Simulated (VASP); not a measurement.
# NbRu (P4/mmm) in VASP: further runs

The runs below take NbRu through single point, with PBEsol.

Everything below comes from runs of VASP 6.6.1. Logs are shortened: lines on timing, memory, paths and dates and some standing lists are left out, and cuts for length are marked.

## (1) The cell of the first run

It takes space group P4/mmm (No. 123, tetragonal). The conventional cell has a = 3.232 Å, b = 3.232 Å, c = 2.913 Å, α = 90.00°, β = 90.00°, γ = 90.00°. Within 3.6 Å of Nb (site symmetry 4/mmm) lie 8 Ru at 2.71 Å and 6 Nb at 2.91 to 3.23 Å. Within 3.6 Å of Ru (site symmetry 4/mmm) lie 8 Nb at 2.71 Å and 6 Ru at 2.91 to 3.23 Å.

## (2) Single point, PBEsol

Input file INCAR:

```
SYSTEM = NbRu
ALGO = Fast ; EDIFF = 1E-6
ENCUT = 520 ; GGA = PS
ISIF = 2 ; ISMEAR = 0
LASPH = .TRUE. ; LCHARG = .TRUE.
LELF = .TRUE. ; LREAL = .FALSE.
LVHAR = .TRUE. ; LWAVE = .FALSE.
NBANDS = 20 ; NELM = 80
PREC = Accurate ; SIGMA = 0.15
```

Input file KPOINTS:

```
k-points
0
G
  18 18 16
  0 0 0
```

Input file POSCAR:

```
NbRu
1.0
    3.2316520350      0.0000000000      0.0000000000
    0.0000000000      3.2316520350      0.0000000000
    0.0000000000      0.0000000000      2.9127957009
Nb Ru
1 1
Direct
    0.0000000000      0.0000000000      0.0000000000
    0.5000000000      0.5000000000      0.5000000000
```

Potentials or basis: VASP PAW PBE potentials, release 64 (Nb_sv, Ru_pv).

Run with:

```console
$ cat potpaw_PBE.64/Nb_sv/POTCAR potpaw_PBE.64/Ru_pv/POTCAR > POTCAR
$ mpirun -np 1 vasp_std > vasp.out
```

OUTCAR:

```text
SYSTEM = NbRu
   EDIFF = 1E-6
   ENCUT = 520
   GGA = PS
   ISIF = 2
   ISMEAR = 0
   LASPH = .TRUE.
   LREAL = .FALSE.
   NELM = 80
   PREC = Accurate

 ion  position               nearest neighbor table
   1  0.000  0.000  0.000-   2 2.71   2 2.71   2 2.71   2 2.71   2 2.71   2 2.71   2 2.71   2 2.71

   2  0.500  0.500  0.500-   1 2.71   1 2.71   1 2.71   1 2.71   1 2.71   1 2.71   1 2.71   1 2.71

  LATTYP: Found a simple tetragonal cell.
 ALAT       =     3.2316520350
 C/A-ratio  =     0.9013333333

  Lattice vectors:

 A1 = (   3.2316520350,   0.0000000000,   0.0000000000)
 A2 = (   0.0000000000,   3.2316520350,   0.0000000000)
 A3 = (   0.0000000000,   0.0000000000,   2.9127957009)

Analysis of symmetry for initial positions (statically):
=====================================================================
 Subroutine PRICEL returns:
 Original cell was already a primitive cell.

 Routine SETGRP: Setting up the symmetry group for a
 simple tetragonal supercell.

 Subroutine GETGRP returns: Found 16 space group operations
 (whereof 16 operations were pure point group operations)
 out of a pool of 16 trial point group operations.

The static configuration has the point symmetry D_4h.

Analysis of symmetry for dynamics (positions and initial velocities):
=====================================================================
 Subroutine PRICEL returns:
 Original cell was already a primitive cell.

 Routine SETGRP: Setting up the symmetry group for a
 simple tetragonal supercell.

 Subroutine GETGRP returns: Found 16 space group operations
 (whereof 16 operations were pure point group operations)
 out of a pool of 16 trial point group operations.

The dynamic configuration has the point symmetry D_4h.

 Subroutine INISYM returns: Found 16 space group operations
 (whereof 16 operations are pure point group operations),
 and found     1 'primitive' translations

----------------------------------------------------------------------------------------

                                     Primitive cell

  volume of cell :      30.4200

  direct lattice vectors                    reciprocal lattice vectors
     3.231652035  0.000000000  0.000000000     0.309439256  0.000000000  0.000000000
     0.000000000  3.231652035  0.000000000     0.000000000  0.309439256  0.000000000
     0.000000000  0.000000000  2.912795701     0.000000000  0.000000000  0.343312784

  length of vectors
     3.231652035  3.231652035  2.912795701     0.309439256  0.309439256  0.343312784

  position of ions in fractional coordinates (direct lattice)
     0.000000000  0.000000000  0.000000000
     0.500000000  0.500000000  0.500000000

  ion indices of the primitive-cell ions
   primitive index   ion index
                 1           1
                 2           2

----------------------------------------------------------------------------------------

 KPOINTS: k-points

Automatic generation of k-mesh.
 Grid dimensions read from file:
 generate k-points for:   18   18   16

 Generating k-lattice:

  Cartesian coordinates                     Fractional coordinates (reciprocal lattice)
     0.017191070  0.000000000  0.000000000     0.055555556  0.000000000  0.000000000
     0.000000000  0.017191070  0.000000000     0.000000000  0.055555556  0.000000000
     0.000000000  0.000000000  0.021457049     0.000000000  0.000000000  0.062500000

  Length of vectors
     0.017191070  0.017191070  0.021457049

  Shift w.r.t. Gamma in fractional coordinates (k-lattice)
     0.000000000  0.000000000  0.000000000

 Subroutine IBZKPT returns following result:
 ===========================================

 Found    495 irreducible k-points:

 Following reciprocal coordinates:
            Coordinates               Weight
  0.000000  0.000000  0.000000      1.000000
  0.055556  0.000000  0.000000      4.000000
  0.111111  0.000000  0.000000      4.000000
  0.166667  0.000000  0.000000      4.000000
  0.222222  0.000000  0.000000      4.000000
  0.277778  0.000000  0.000000      4.000000
[... 16 lines left out ...]
  0.277778  0.111111  0.000000      8.000000
  0.333333  0.111111  0.000000      8.000000
 [... further k-points ...]
   k-points           NKPTS =    495   k-points in BZ     NKDIM =    495   number of bands    NBANDS=     20
   number of dos      NEDOS =    301   number of ions     NIONS =      2
   total plane-waves  NPLWV =  13824
   dimension x,y,z NGX =    24 NGY =   24 NGZ =   24
   dimension x,y,z NGXF=    48 NGYF=   48 NGZF=   48
   ions per type =               1   1
   NGX,Y,Z   is equivalent  to a cutoff of  12.35, 12.35, 13.70 a.u.
   NGXF,Y,Z  is equivalent  to a cutoff of  24.69, 24.69, 27.40 a.u.
 SYSTEM =  NbRu
   PREC   = accura    normal or accurate (medium, high low for compatibility)
   ISTART =      0    job   : 0-new  1-cont  2-samecut
   ICHARG =      2    charge: 1-file 2-atom 10-const
   ISPIN  =      1    spin polarized calculation?
   LNONCOLLINEAR =      F non collinear calculations
   LSORBIT =      F    spin-orbit coupling
   LASPH  =      T    aspherical Exc in radial PAW
   ENCUT  =  520.0 eV  38.22 Ry    6.18 a.u.   6.01  6.01  5.42*2*pi/ulx,y,z
   NELM   =     80;   NELMIN=  2; NELMDL= -5     # of ELM steps
   EDIFF  = 0.1E-05   stopping-criterion for ELM
   LREAL  =      F    real-space projection
   EDIFFG = 0.1E-04   stopping-criterion for IOM
   NSW    =      0    number of steps for IOM
   IBRION =     -1    ionic relax: 0-MD 1-quasi-New 2-CG
   NFREE  =      0    steps in history (QN), initial steepest desc. (CG)
   ISIF   =      2    stress and relaxation
   ISYM   =      2    0-nonsym 1-usesym 2-fastsym
   POTIM  = 0.5000    time-step for ionic-motion
   TEBEG  =    0.0;   TEEND  =   0.0 temperature during run
   PSTRESS=    0.0 pullay stress
   NELECT =      27.0000    total number of electrons
   NUPDOWN=      -1.0000    fix difference up-down
   EMIN   =  10.00;   EMAX   =-10.00  energy-range for DOS
   EFERMI =   0.00;   METHOD = LEGACY
   ISMEAR =     0;   SIGMA  =   0.15  broadening in eV -4-tet -1-fermi 0-gaus
   EFERMI_NEDOS =   21; number of points for ismear=-14 and -15
   IALGO  =     68    algorithm
   IMIX   =      4    mixing-type and parameters
     AMIX     =   0.40;   BMIX     =  1.00
     AMIX_MAG =   1.60;   BMIX_MAG =  1.00
  volume/ion in A,a.u.               =      15.21       102.64
  Fermi-wavevector in a.u.,A,eV,Ry     =   1.573293  2.973093 33.677844  2.475252
  Thomas-Fermi vector in A             =   2.674599
   LORBIT       =      0    0 simple, 1 ext, 2 COOP (PROOUT), +10 PAW based schemes
   GGA     = PS    functional components
   LHFCALC =     F    Hartree Fock is set to
   AEXX    =    0.0000 exact exchange contribution
   IVDW    =     0    specifies the selected vdW correction
   LEPSILON=     F    determine dielectric tensor
   LRPA    =     F    only Hartree local field effects (RPA)
 non-spin polarized calculation
 RMM-DIIS sequential band-by-band and
 Gauss-broadening in eV      SIGMA  =   0.15
  energy-cutoff  :      520.00
  volume of cell :       30.42
 maximum number of plane-waves:       840
   NGX = 13   NGY = 13   NGZ = 11

 number of electron      27.0000006 magnetization

 Free energy of the ion-electron system (eV)
  ---------------------------------------------------
  ext. energy  EPLUGINS =         0.00000000
  ---------------------------------------------------
  free energy    TOTEN  =       -21.42757854 eV

  energy without entropy =      -21.39920673  energy(sigma->0) =      -21.41339264

 E-fermi :  12.9455     XC(G=0): -13.5636

 val. band max:       12.9432155430   @ k =   0.5000   0.3889   0.0000
 cond. band min:      12.9458258683   @ k =   0.4444   0.4444   0.1250
 fundamental gap:      0.0026103253
 Fermi energy:        12.9455259440

 k-point     1 :       0.0000    0.0000    0.0000
  band No.  band energies     occupation
      1     -42.2928      2.00000
      2     -29.9648      2.00000
      3     -29.9648      2.00000
      4     -29.7753      2.00000
      5     -18.2333      2.00000
      6     -18.2333      2.00000
[... 12 lines left out ...]
     19      20.9324      0.00000
     20      20.9324      0.00000

 k-point     2 :       0.0556    0.0000    0.0000
  band No.  band energies     occupation
      1     -42.2923      2.00000
      2     -29.9667      2.00000
      3     -29.9642      2.00000
      4     -29.7749      2.00000
      5     -18.2448      2.00000
      6     -18.2337      2.00000
[... 12 lines left out ...]
     19      20.7465      0.00000
     20      21.2468      0.00000

 k-point     3 :       0.1111    0.0000    0.0000
  band No.  band energies     occupation
      1     -42.2907      2.00000
      2     -29.9722      2.00000
      3     -29.9628      2.00000
      4     -29.7738      2.00000
      5     -18.2779      2.00000
      6     -18.2350      2.00000
[... 12 lines left out ...]
     19      20.2411      0.00000
     20      22.0265      0.00000

 k-point     4 :       0.1667    0.0000    0.0000
  band No.  band energies     occupation
      1     -42.2882      2.00000
      2     -29.9806      2.00000
      3     -29.9605      2.00000
      4     -29.7722      2.00000
      5     -18.3283      2.00000
      6     -18.2370      2.00000
[... 12 lines left out ...]
     19      19.5329      0.00000
     20      23.0479      0.00000

 k-point     5 :       0.2222    0.0000    0.0000
  band No.  band energies     occupation
      1     -42.2852      2.00000
      2     -29.9908      2.00000
      3     -29.9577      2.00000
      4     -29.7703      2.00000
      5     -18.3896      2.00000
      6     -18.2394      2.00000
[... 12 lines left out ...]
     19      18.7521      0.00000
     20      24.1930      0.00000
[... 353 lines left out ...]
      6     -18.2726      2.00000
[... 12 lines left out ...]
     19      20.1910      0.00000
     20      22.4501      0.00000

 k-point    22 :       0.2222    0.1111    0.0000
  band No.  band energies     occupation
      1     -42.2824      2.00000
      2     -29.9931      2.00000
      3     -29.9653      2.00000
      4     -29.7691      2.00000
      5     -18.3883      2.00000
      6     -18.2745      2.00000
[... 12 lines left out ...]
     19      19.3858      0.00000
     20      23.4204      0.00000

 k-point    23 :       0.2778    0.1111    0.0000
  band No.  band energies     occupation
      1     -42.2789      2.00000
      2     -30.0042      2.00000
      3     -29.9640      2.00000
      4     -29.7671      2.00000
      5     -18.4491      2.00000
      6     -18.2757      2.00000
[... 12 lines left out ...]
     19      18.5573      0.00000
     20      24.4433      0.00000

 k-point    24 :       0.3333    0.1111    0.0000
  band No.  band energies     occupation
      1     -42.2756      2.00000
      2     -30.0148      2.00000
      3     -29.9627      2.00000
      4     -29.7652      2.00000
      5     -18.5060      2.00000
      6     -18.2765      2.00000
[... 12 lines left out ...]
     19      17.8259      0.00000
     20      25.3932      0.00000

 [... further k-points ...]

------------------------ aborting loop because EDIFF is reached ----------------------------------------

  FORCE on cell =-STRESS in cart. coord.  units (eV):
  Direction    XX          YY          ZZ          XY          YZ          ZX
  --------------------------------------------------------------------------------------
  -------------------------------------------------------------------------------------
  Total        0.4036448      0.4036448      1.7598285      0.0000000      0.0000000     -0.0000000
  in kB       21.2593844     21.2593844     92.6876160      0.0000000      0.0000000     -0.0000000
  external PRESSURE =      45.0687949 kB  Pullay stress =       0.0000000 kB

 VOLUME and BASIS-vectors are now :
 -----------------------------------------------------------------------------
  energy-cutoff  :      520.00
  volume of cell :       30.42
      direct lattice vectors                 reciprocal lattice vectors
     3.231652035  0.000000000  0.000000000     0.309439256  0.000000000  0.000000000
     0.000000000  3.231652035  0.000000000     0.000000000  0.309439256  0.000000000
     0.000000000  0.000000000  2.912795701     0.000000000  0.000000000  0.343312784

 POSITION                                       TOTAL-FORCE (eV/Angst)
 -----------------------------------------------------------------------------------
      0.00000      0.00000      0.00000         0.000000      0.000000      0.000000
      1.61583      1.61583      1.45640         0.000000      0.000000      0.000000
 -----------------------------------------------------------------------------------
    total drift:                                0.000000     -0.000000     -0.000000

  FREE ENERGIE OF THE ION-ELECTRON SYSTEM (eV)
  ---------------------------------------------------
  free  energy   TOTEN  =       -21.4275785375 eV

  energy  without entropy=      -21.3992067334  energy(sigma->0) =      -21.41339264
```

Wall time 6.8 min (1 thread of Intel Xeon 8259CL, shared host); peak memory 0.39 GiB.

What came out:

* Free energy: -21.4276 eV
* Pressure: 4.5 GPa
* Band gap on the k mesh: zero (an odd number of electrons rules out a gap without spin polarisation)

Levels at points of the mesh, in eV from the Fermi level:
```tsv
k point	band 9	band 10	band 11	band 12	band 13	band 14	band 15	band 16	band 17	band 18
(0.00, 0.00, 0.00)	-6.02	-5.75	-2.85	-1.74	-1.74	0.25	1.74	3.89	3.89	4.04
(0.50, 0.00, 0.00)	-4.22	-3.90	-2.55	-2.23	-1.54	-0.86	-0.33	0.79	0.83	2.34
(0.50, 0.50, 0.00)	-5.54	-3.10	-3.10	-0.53	-0.39	0.51	0.86	0.86	3.08	4.26
(0.00, 0.00, 0.50)	-3.60	-3.57	-2.45	-2.45	-2.00	-1.40	-0.71	-0.71	1.66	2.67
(0.50, 0.00, 0.50)	-5.69	-4.33	-4.32	-0.25	1.29	1.66	1.82	1.93	4.03	4.24
(0.50, 0.50, 0.50)	-3.56	-3.11	-3.11	-3.05	-2.36	-0.22	0.38	3.39	4.20	7.86
```

Caveat: the cell stands under pressure; the PAW data sets were made with another functional, which shifts forces and pressure a little.

[end of part 1 of 2]
